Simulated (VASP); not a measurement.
**Ti6O: vacancies and antisites compared**

Aim: formation energies of the vacancies and antisites of Ti6O, in the two limits of its composition. The start is a cell from a database of measured crystal structures.

Calculated with VASP 6.6.1; PBEsol, no spin polarisation; plane waves and PAW (Ti, O), in the first sound run; inputs show where later runs differ.

This is a report of a sequence of runs, with most program output left out.

### 1. The host crystal

Symmetry: P-31m, No. 162, trigonal system. Conventional cell: a = 5.130 Å, b = 5.130 Å, c = 4.740 Å, α = 90.00°, β = 90.00°, γ = 120.00°. Nearest to Ti lie 1 O at 2.08 Å. Nearest to O lie 6 Ti at 2.08 Å. Farther neighbours and most contacts between anions are not listed.

### 2. The host at zero pressure

The later steps need the crystal at this functional's own lattice; a raised cutoff keeps the stress reliable while the cell changes.

The input, INCAR:

```
SYSTEM = Ti6O
PREC = Accurate
ENCUT = 520
EDIFF = 1E-06
NELM = 120
ISMEAR = 0
SIGMA = 0.05
LREAL = .FALSE.
ALGO = Normal
GGA = PS
NBANDS = 22
LASPH = .TRUE.
LORBIT = 11
LWAVE = .FALSE.
LCHARG = .FALSE.
KPAR = 8
IBRION = 2
NSW = 40
ISIF = 3
EDIFFG = -0.02
POTIM = 0.4
```

The input, POSCAR:

```
Ti6O
1.0
    5.1300000000      0.0000000000      0.0000000000
   -2.5650000000      4.4427103214      0.0000000000
    0.0000000000      0.0000000000      4.7400000000
Ti O
6 1
Direct
    0.3330000000      0.3330000000      0.7500000000
    0.6670000000      0.0000000000      0.7500000000
    0.0000000000      0.6670000000      0.7500000000
    0.6670000000      0.6670000000      0.2500000000
    0.0000000000      0.3330000000      0.2500000000
    0.3330000000      0.0000000000      0.2500000000
    0.0000000000      0.0000000000      0.0000000000
```

The input, KPOINTS:

```
Automatic mesh
0
Gamma
4 4 4
0 0 0
```

Potentials, in the order of the species: Ti and O (PBE family, release 64).

Launch:

```console
> mpirun -np 8 vasp_std
```

Run time: 58 s. Hardware: 8 MPI ranks of AMD EPYC 7R43, shared host; peak memory 1.9 GiB.

This run has no spin polarisation, although Ti can carry a moment. The k-mesh is coarse for a metal. The PAW data sets were made with PBE, which is usual practice but a small mismatch for other functionals. The data set Ti keeps the semicore shell frozen, which is cheaper and a little less accurate. The run keeps the 12 symmetry operations of its start, so it cannot find a distortion of lower symmetry.

Relaxation path:

```csv
step,energy less that of the first step (eV),largest force (eV/Å),pressure (GPa),volume (Å³)
1,0.0000,0.4727,-6.15,108.03
2,-0.1062,0.5255,4.25,100.79
3,-0.1254,0.4950,1.07,102.73
4,-0.1663,0.1865,0.68,102.58
5,-0.1715,0.1414,0.58,102.50
6,-0.1767,0.0654,-0.21,103.14
7,-0.1770,0.0400,-0.48,103.35
8,-0.1775,0.0476,0.25,102.95
9,-0.1778,0.0192,-0.02,103.10
```

```csv
"conventional cell, symmetrised",before,after,change
a (Å),5.130,5.038,-1.8 %
b (Å),5.130,5.038,-1.8 %
c (Å),4.740,4.690,-1.1 %
volume (Å³/atom),15.43,14.73,-4.6 %
```

The atoms that moved most (Å, as changes of fractional coordinates times the final cell):

```csv
atom,dx,dy,dz,length
Ti1,-0.003,-0.005,-0.048,0.049
Ti5,0.003,-0.005,0.048,0.049
Ti4,0.003,0.005,0.048,0.049
Ti3,-0.003,0.005,-0.048,0.049
Ti6,-0.006,0.000,0.048,0.049
Ti2,0.006,0.000,-0.048,0.049
```

Final coordinates:

```cif
data_structure
_symmetry_space_group_name_H-M 'P 1'
_symmetry_Int_Tables_number 1
_cell_length_a 5.0382
_cell_length_b 5.0382
_cell_length_c 4.6901
_cell_angle_alpha 90.000
_cell_angle_beta 90.000
_cell_angle_gamma 120.000
_cell_volume 103.10
loop_
_atom_site_label
_atom_site_type_symbol
_atom_site_fract_x
_atom_site_fract_y
_atom_site_fract_z
_atom_site_occupancy
Ti1 Ti 0.33185 0.33185 0.73968 1
Ti2 Ti 0.66815 0.00000 0.73968 1
Ti3 Ti 0.00000 0.66815 0.73968 1
Ti4 Ti 0.66815 0.66815 0.26032 1
Ti5 Ti 0.00000 0.33185 0.26032 1
Ti6 Ti 0.33185 0.00000 0.26032 1
O7 O 0.00000 0.00000 0.00000 1
```

This step gave:

| Property | Result |
| --- | --- |
| electronic cycles | 69 |
| electrons | 30 |
| free energy (TOTEN) | -60.8628 eV |
| energy at zero smearing | -60.8602 eV |
| Fermi energy | 3.544 eV |
| metallic | yes |

The run ended after 9 ionic steps, 0.178 eV below its first step, once forces and stress met EDIFFG = -0.02.

### 3. The supercell without the defect

System of this step: Ti6O. The cell holds 42 atoms: 36 Ti and 6 O. Cell: a = 6.883 Å, b = 6.883 Å, c = 15.115 Å, α = 68.5°, β = 68.5°, γ = 78.7°. It derives from Ti6O.

The same cell, mesh and cutoff without the defect give the energy to subtract and, in a gapped host, the band edges to count from, so that most errors cancel.

The input, INCAR:

```
SYSTEM = Ti6O
PREC = Normal
ENCUT = 400
EDIFF = 1E-05
NELM = 120
ISMEAR = 1
SIGMA = 0.2
LREAL = Auto
ALGO = Fast
GGA = PS
LASPH = .TRUE.
LORBIT = 11
LWAVE = .FALSE.
LCHARG = .FALSE.
KPAR = 4
NCORE = 2
```

The input, POSCAR:

```
Ti6O
1.0
   -2.5191074978      4.3632221759      4.6901331782
    5.0382149956      0.0000000000      4.6901331782
    7.5573224934     13.0896665277      0.0000000000
Ti O
36 6
Direct
    0.3698379253      0.3698379252      0.9873385916
    0.3698379252      0.3698379252      0.3206719250
    0.8698379252      0.8698379252      0.1540052583
    0.3698379252      0.3698379252      0.6540052583
    0.8698379252      0.8698379252      0.4873385916
    0.8698379253      0.8698379252      0.8206719250
    0.0357647754      0.7039110752      0.9880784082
    0.0357647754      0.7039110752      0.3214117415
    0.5357647753      0.2039110752      0.1547450749
    0.0357647754      0.7039110751      0.6547450749
    0.5357647753      0.2039110752      0.4880784082
    0.5357647754      0.2039110751      0.8214117416
    0.7039110751      0.0357647754      0.9880784082
    0.7039110752      0.0357647754      0.3214117415
    0.2039110752      0.5357647754      0.1547450749
    0.7039110752      0.0357647753      0.6547450749
    0.2039110752      0.5357647754      0.4880784082
    0.2039110752      0.5357647753      0.8214117415
    0.1301620747      0.1301620748      0.1793280750
    0.1301620748      0.1301620747      0.5126614084
    0.6301620747      0.6301620748      0.3459947417
    0.1301620748      0.1301620747      0.8459947417
    0.6301620748      0.6301620748      0.6793280750
    0.6301620747      0.6301620748      0.0126614083
    0.2960889249      0.9642352246      0.0119215918
    0.2960889249      0.9642352246      0.3452549251
    0.7960889248      0.4642352246      0.1785882584
    0.2960889249      0.9642352246      0.6785882584
    0.7960889248      0.4642352247      0.5119215918
    0.7960889249      0.4642352246      0.8452549251
    0.9642352246      0.2960889249      0.0119215918
    0.9642352247      0.2960889248      0.3452549251
    0.4642352246      0.7960889248      0.1785882584
    0.9642352247      0.2960889249      0.6785882584
    0.4642352246      0.7960889248      0.5119215918
    0.4642352246      0.7960889248      0.8452549251
    0.0000000000      0.0000000000      0.0000000000
    0.0000000000      0.0000000000      0.3333333333
    0.5000000000      0.5000000000      0.1666666667
    0.0000000000      0.0000000000      0.6666666667
    0.5000000000      0.5000000000      0.5000000000
    0.5000000000      0.5000000000      0.8333333333
```

The input, KPOINTS:

```
Automatic mesh
0
Gamma
4 4 2
0 0 0
```

Launch:

```console
> mpirun -np 8 vasp_std
```

The job ended after 2.6 min (8 MPI ranks; peak memory 2.8 GiB).

Numbers from this step:

```yaml
electronic_cycles: 25
electrons: 180
free_energy_toten: -365.2304 eV
energy_at_zero_smearing: -365.2599 eV
fermi_energy: 3.533 eV
```

Force (size) by element, in eV/Å:

```csv
element,atoms,mean,spread (r.m.s.),least,largest
Ti,36,0.115,0.001,0.114,0.116
O,6,0.000,0.000,0.000,0.000
```

The atoms with the largest values:

```csv
atom,"x, y, z (Å)",force (eV/Å)
Ti1,"8.39, 14.54, 3.47","0.034, 0.059, -0.094"
Ti2,"3.36, 5.81, 3.47","0.034, 0.059, -0.094"
Ti3,"3.36, 5.81, 8.16","0.034, 0.059, -0.094"
Ti4,"5.87, 10.17, 3.47","0.034, 0.059, -0.094"
Ti5,"5.87, 10.17, 8.16","0.034, 0.059, -0.094"
Ti6,"8.39, 14.54, 8.16","0.034, 0.059, -0.094"
Ti19,"1.68, 2.92, 1.22","-0.034, -0.059, 0.094"
Ti20,"4.20, 7.28, 1.22","-0.034, -0.059, 0.094"
```

The host is treated as a metal, as its relaxation found a gap under 0.3 eV or none, and only the neutral defect is run.

### 4. Relaxing the atoms

This step: PBEsol, spin-polarised, with small moments to start from; plane waves and PAW (O) (VASP 6.6.1).

System of this step: O2. The cell holds 2 atoms: 2 O. Cell: a = 11.000 Å, b = 11.500 Å, c = 14.000 Å, α = 90.0°, β = 90.0°, γ = 90.0°. Vacuum lies along a, b and c.

The reference for O is the O2 molecule, relaxed in a box at the cutoff of the large cell.

The input, INCAR:

```
SYSTEM = O
PREC = Normal
ENCUT = 400
EDIFF = 1E-05
NELM = 120
ISMEAR = 0
SIGMA = 0.01
LREAL = Auto
ALGO = Fast
GGA = PS
NBANDS = 15
ISPIN = 2
MAGMOM = 1 1
LORBIT = 11
LWAVE = .FALSE.
LCHARG = .FALSE.
NCORE = 8
IBRION = 2
NSW = 20
ISIF = 2
EDIFFG = -0.03
POTIM = 0.4
MAXMIX = 40
ISYM = 0
```

The input, POSCAR:

```
O
1.0
   11.0000000000      0.0000000000      0.0000000000
    0.0000000000     11.5000000000      0.0000000000
    0.0000000000      0.0000000000     14.0000000000
O
2
Direct
    0.5000000000      0.5000000000      0.4567857100
    0.5000000000      0.5000000000      0.5432142900
```

The input, KPOINTS:

```
Automatic mesh
0
Gamma
1 1 1
0 0 0
```

The projector-augmented-wave data sets are O (PBE family, release 64).

Launch:

```console
> mpirun -np 8 vasp_gam
```

Run time: 15 s. Hardware: 8 MPI ranks; peak memory 1.3 GiB; 2 min of CPU time.

Step by step:

```csv
step,energy less that of the first step (eV),largest force (eV/Å)
1,0.0000,1.4710
2,0.2601,5.1245
3,-0.0131,0.0479
4,-0.0131,0.0128
```

Final coordinates:

```
O
1.0
    11.00000    0.00000    0.00000
     0.00000   11.50000    0.00000
     0.00000    0.00000   14.00000
O
2
Direct
  0.50000 0.50000 0.45614
  0.50000 0.50000 0.54386
```

This step gave:

* electronic cycles: 47
* electrons: 12
* free energy (TOTEN): -10.25 eV
* moment of the cell, from the last line of the log: 2 μB
* gap between the highest filled and lowest empty level: 2.231 eV

Spin moment in the PAW sphere by atom:

```csv
atom,spin moment in the PAW sphere (μB)
O1,0.813
O2,0.813
```

The run ended after 4 ionic steps, 0.013 eV below its first step, once the forces on the free atoms met EDIFFG = -0.03.

Energy at zero smearing: -10.25299 eV.

### 5. Reference Ti

This step: PBEsol; plane waves and PAW (Ti) (VASP 6.6.1).

System of this step: Ti. The structure is hexagonal, space group P6_3/mmc (No. 194). Conventional cell: a = 2.950 Å, b = 2.950 Å, c = 4.685 Å, α = 90.00°, β = 90.00°, γ = 120.00°. Nearest to Ti lie 12 Ti at 2.90 to 2.95 Å.

The reference for Ti is its crystal, relaxed at the cutoff of the large cell.

The input, INCAR:

```
SYSTEM = Ti
PREC = Normal
ENCUT = 400
EDIFF = 1E-05
NELM = 120
ISMEAR = 1
SIGMA = 0.1
LREAL = Auto
ALGO = Fast
GGA = PS
NBANDS = 10
LASPH = .TRUE.
LORBIT = 11
LWAVE = .FALSE.
LCHARG = .FALSE.
KPAR = 8
IBRION = 2
NSW = 25
ISIF = 3
EDIFFG = -0.02
POTIM = 0.4
```

The input, POSCAR:

```
Ti
1.0
    2.9500000000      0.0000000000      0.0000000000
   -1.4750000000      2.5547749412      0.0000000000
    0.0000000000      0.0000000000      4.6846000000
Ti
2
Direct
    0.0000000000      0.0000000000      0.0000000000
    0.3333333333      0.6666666667      0.5000000000
```

The input, KPOINTS:

```
Automatic mesh
0
Gamma
10 10 6
0 0 0
```

PAW data sets: Ti (PBE family, release 64).

Launch:

```console
> mpirun -np 8 vasp_std
```

Run time: 7.4 s. Hardware: 8 MPI ranks; peak memory 0.75 GiB; 53 s of CPU time.

The run keeps the 24 symmetry operations of its start, so it cannot find a distortion of lower symmetry.

Relaxation path:

```csv
step,energy less that of the first step (eV),largest force (eV/Å),pressure (GPa),volume (Å³)
1,0.0000,0.0000,-7.27,35.31
2,-0.0424,0.0000,3.76,32.13
3,-0.0531,0.0000,0.04,33.07
4,-0.0530,0.0000,-0.09,33.11
5,-0.0533,0.0000,-0.06,33.11
6,-0.0536,0.0000,-0.02,33.10
```

```csv
"conventional cell, symmetrised",before,after,change
a (Å),2.950,2.897,-1.8 %
b (Å),2.950,2.897,-1.8 %
c (Å),4.685,4.553,-2.8 %
volume (Å³/atom),17.65,16.55,-6.2 %
```

The relaxed structure:

```xyz
2
Lattice="2.8974 0.0000 0.0000 -1.4487 2.5092 0.0000 0.0000 0.0000 4.5531" Properties=species:S:1:pos:R:3 pbc="T T T"
Ti    0.0000    0.0000    0.0000
Ti    0.0000    1.6728    2.2765
```

Numbers from this step:

```
electronic cycles       : 36
electrons               : 8
free energy (TOTEN)     : -16.56 eV
energy at zero smearing : -16.56 eV
Fermi energy            : 3.222 eV
```

The run ended after 6 ionic steps, 0.054 eV below its first step, once forces and stress met EDIFFG = -0.02.

Energy at zero smearing: -16.56422 eV.

### 6. Relaxing the defect, 41 atoms, defect Ti vacancy

This step: PBEsol, no spin polarisation; plane waves and PAW (Ti, O) (VASP 6.6.1).

System of this step: Ti35O6. The cell holds 41 atoms: 35 Ti and 6 O. Its edges and angles: a = 6.883 Å, b = 6.883 Å, c = 15.115 Å, α = 68.5°, β = 68.5°, γ = 78.7°. It derives from Ti6O. Nearest the centre at fractional (0.370, 0.370, 0.987): O41 at 2.07 Å, Ti24 at 2.80 Å, Ti30 at 2.80 Å, Ti18 at 2.82 Å, Ti11 at 2.90 Å, Ti17 at 2.90 Å, Ti8 at 2.92 Å, Ti14 at 2.92 Å.

The host is treated as a metal, since its gap is under 0.3 eV or closed. The run keeps 2 symmetry operations, which cuts the number of k-points but bars distortions that break them. The atoms relax at the host's fixed cell.

The input, INCAR:

```
SYSTEM = Ti35O6
PREC = Normal
ENCUT = 400
EDIFF = 1E-05
NELM = 120
ISMEAR = 1
SIGMA = 0.2
LREAL = Auto
ALGO = Fast
GGA = PS
LASPH = .TRUE.
LORBIT = 11
LWAVE = .FALSE.
LCHARG = .TRUE.
KPAR = 4
NCORE = 2
IBRION = 2
NSW = 50
ISIF = 2
EDIFFG = -0.03
POTIM = 0.4
MAXMIX = 40
ISYM = 2
```

The input, POSCAR:

```
Ti35O6
1.0
   -2.5191074978      4.3632221759      4.6901331782
    5.0382149956      0.0000000000      4.6901331782
    7.5573224934     13.0896665277      0.0000000000
Ti O
35 6
Direct
    0.3698379300      0.3698379300      0.3206719300
    0.8698379300      0.8698379300      0.1540052600
    0.3698379300      0.3698379300      0.6540052600
    0.8698379300      0.8698379300      0.4873385900
    0.8698379300      0.8698379300      0.8206719200
    0.0357647800      0.7039110800      0.9880784100
    0.0357647800      0.7039110800      0.3214117400
    0.5357647800      0.2039110800      0.1547450700
    0.0357647800      0.7039110800      0.6547450700
    0.5357647800      0.2039110800      0.4880784100
    0.5357647800      0.2039110800      0.8214117400
    0.7039110800      0.0357647800      0.9880784100
    0.7039110800      0.0357647800      0.3214117400
    0.2039110800      0.5357647800      0.1547450700
    0.7039110800      0.0357647800      0.6547450700
    0.2039110800      0.5357647800      0.4880784100
    0.2039110800      0.5357647800      0.8214117400
    0.1301620700      0.1301620700      0.1793280800
    0.1301620700      0.1301620700      0.5126614100
    0.6301620700      0.6301620700      0.3459947400
    0.1301620700      0.1301620700      0.8459947400
    0.6301620700      0.6301620700      0.6793280800
    0.6301620700      0.6301620700      0.0126614100
    0.2960889200      0.9642352200      0.0119215900
    0.2960889200      0.9642352200      0.3452549300
    0.7960889200      0.4642352200      0.1785882600
    0.2960889200      0.9642352200      0.6785882600
    0.7960889200      0.4642352200      0.5119215900
    0.7960889200      0.4642352200      0.8452549300
    0.9642352200      0.2960889200      0.0119215900
    0.9642352200      0.2960889200      0.3452549300
    0.4642352200      0.7960889200      0.1785882600
    0.9642352200      0.2960889200      0.6785882600
    0.4642352200      0.7960889200      0.5119215900
    0.4642352200      0.7960889200      0.8452549300
    0.0000000000      0.0000000000      0.0000000000
    0.0000000000      0.0000000000      0.3333333300
    0.5000000000      0.5000000000      0.1666666700
    0.0000000000      0.0000000000      0.6666666700
    0.5000000000      0.5000000000      0.5000000000
    0.5000000000      0.5000000000      0.8333333300
```

The input, KPOINTS:

```
Automatic mesh
0
Gamma
4 4 2
0 0 0
```

PAW data sets: Ti and O (PBE family, release 64).

Launch:

```console
> mpirun -np 8 vasp_std
```

It took 16 min on 8 MPI ranks; peak memory 3 GiB.

The run keeps the 2 symmetry operations of its start, so it cannot find a distortion of lower symmetry.

Step by step:

```csv
step,energy less that of the first step (eV),largest force (eV/Å)
1,0.0000,0.5629
2,-0.0893,0.3280
3,-0.1214,0.2901
4,-0.1514,0.1822
5,-0.1622,0.1691
6,-0.1708,0.0713
7,-0.1729,0.0893
8,-0.1729,0.1023
9,-0.1755,0.0366
10,-0.1756,0.0520
11,-0.1763,0.0265
```

The atoms that moved most (Å):

```csv
atom,dx,dy,dz,length
O38,-0.038,-0.066,-0.023,0.080
O41,-0.026,-0.044,0.053,0.074
Ti6,0.029,0.052,-0.020,0.063
Ti12,0.031,0.052,-0.020,0.063
Ti2,0.016,0.028,0.054,0.063
Ti14,0.029,-0.047,-0.010,0.056
Ti8,-0.055,0.002,-0.010,0.056
Ti17,-0.009,0.048,-0.020,0.052
```

This step gave:

| Item | Value |
| --- | --- |
| electronic cycles | 98 |
| electrons | 176 |
| free energy (TOTEN) | -354.1702 eV |
| energy at zero smearing | -354.1866 eV |
| Fermi energy | 3.337 eV |

Valence density in the ab plane at fractional z = 0.987, through the centre, with atoms of Ti and O within 0.45 Å of it. It is the smooth field of the valence electrons, not physical close to the nuclei.

Ten steps, logarithmic in the rise over the least value, from '_' (0.0 e/Å³) to '@' (7.0 e/Å³), each cell a mean:
```
@@%%++----==++==--::::::--====----++##
**++==::::--==--::::::::::----::::--++
------::::::--::::::::::::::::::::::--
==----::::::::::::::::::::::::::::::--
++++==::::::::::::::::--------::::--==
++++==--::::::::::::--==++==--::::--==
==++==::..........::--==++++--::::::--
----::..............::--====--::::::::
::::......________....::----::::::::::
::::....____________....::::::::::::::
::::....______________....::::::::::--
==--::..______________....::::::::--==
++==::....____________....::::::--==++
++==::....____________....::::::::--==
==--::::......______......::::::::::--
----::::::..............::--::::::::--
++==--::::::::::......::======----==++
%%##==----====--::::::--++++++----++%%
@@%%++--==++++==::::::--==++++==--**@@
```
Columns run along a (6.9 Å), rows up along b (6.9 Å). Atoms in or near the plane, at fractional coordinates: Ti at (0.03, 0.70), Ti at (0.70, 0.03), Ti at (0.64, 0.64), Ti at (0.29, 0.97), Ti at (0.97, 0.29), O at (0.00, 0.00).

The run ended after 11 ionic steps, 0.176 eV below its first step, once the forces on the free atoms met EDIFFG = -0.03.

The 1 first neighbours (O) lie 2.07 Å from the site in the perfect crystal and 2.14 Å on average after the relaxation (+3.5 %).

### 7. This defect's formation energies, 41 atoms, defect vacancy, element Ti

This step: point defect, PBEsol; plane waves and PAW (VASP 6.6.1).

Derived from the runs above.

Numbers from this step:

```yaml
formation_energy_of_the_neutral_defect: 2.791 eV
host_formation_enthalpy: -0.8654 eV/atom
```

Formation energy:

```csv
formation energy (eV),largest move (Å)
2.791,0.07962
```

E_f is E(defect cell) less E(perfect cell), corrected for the atoms exchanged with their references.

References, in eV an atom: O -5.126 (O2 molecule) and Ti -8.282 (crystal P6_3/mmc). They were run at the supercell's cutoff and functional, without U, and count each element from its own phase.

[end of part 1 of 3]

[Lines on the potential files, build, host, timing and source positions are cut from VASP's logs without a mark.]

[Logs are printed without paths, hosts, clocks, repeated set-up lines and the standing remarks that a program may print on its own settings, such as how far it seeks lower states.]

[Hosts, paths, dates, database ids (printed as entryN), source tags and the programs' standing remarks are cut or masked in the printed files.]

[Runs that stopped without an error message from VASP are left out.]

[In band tables of VASP the shares of atoms and orbitals are scaled to a sum of 1 inside the atoms' spheres.]
